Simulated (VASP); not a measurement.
Crystal: ZrPt3.

```xyz
4
Lattice="4.0547 0.0186 -0.0144 0.0186 3.9670 0.1892 -0.0144 0.1892 3.9482" Properties=species:S:1:pos:R:3 pbc="T T T"
Zr    4.0355    0.2101    3.9027
Pt    4.0420    2.1000    2.0502
Pt    2.0413    4.0691    2.1658
Pt    2.0539    1.9893    0.1129
```

The cell isn't the ideal one: cell sheared at random, sigma 0.06, atoms nudged by 0.01 Å.

```yaml
Program: VASP 6.6.1
Task: relaxation of cell and atoms
Functional: PBE
Potentials_or_basis: VASP PAW PBE potentials, release 64 (Zr_sv, Pt)
Cutoff: 600 eV
k_mesh: 7 × 7 × 7
Occupations: methfessel-paxton, width 0.1 eV
Spin: no spin polarisation
```

At the start: pressure 13.6 GPa; volume 15.84 Å³/atom.

Task: Where does the relaxation end?

Result: Over 20 steps the energy falls by 107.4 meV/atom and the volume is 16.55 Å³/atom (+4.5 %); space group Pm-3m (No. 221, to 0.05 Å).

The path:
```csv
step,energy change (eV),largest force (eV/Å),pressure (GPa),volume (Å³)
1,0.0000,0.4526,13.64,63.36
2,0.3832,0.0557,-21.51,76.10
3,-0.3523,0.2012,-5.40,68.08
4,-0.3539,0.2099,-4.60,67.82
5,-0.4049,0.1504,4.15,65.07
6,-0.4258,0.1552,0.68,66.02
7,-0.4278,0.1006,-0.64,66.40
8,-0.4279,0.1097,-0.42,66.34
9,-0.4291,0.0591,0.12,66.17
10,-0.4292,0.0479,0.25,66.13
11,-0.4296,0.0282,-0.18,66.26
12,-0.4296,0.0278,-0.15,66.25
13,-0.4296,0.0117,0.14,66.16
14,-0.4297,0.0158,0.08,66.18
15,-0.4297,0.0169,0.07,66.19
16,-0.4297,0.0042,-0.04,66.22
17,-0.4297,0.0053,-0.06,66.21
18,-0.4297,0.0068,-0.03,66.21
19,-0.4297,0.0053,-0.03,66.21
20,-0.4297,0.0031,0.03,66.20
```

Final structure:
```
Zr Pt
1.0
     4.04545    0.00026   -0.00021
     0.00002    4.04500    0.00046
     0.00006    0.00080    4.04525
Zr Pt
1 3
Direct
  0.99999 0.00000 0.00010
  0.00000 0.49998 0.50003
  0.50004 0.00001 0.49994
  0.49996 0.50002 0.99994
```

Run time: the PBE cell relaxation behind this (4 atoms in its input) needed 34 min on one MPI rank of Intel Xeon Platinum 8488C (Sapphire Rapids). Command: `mpirun -np 1 vasp_std > vasp.out`. The host was shared, so the time is rough.
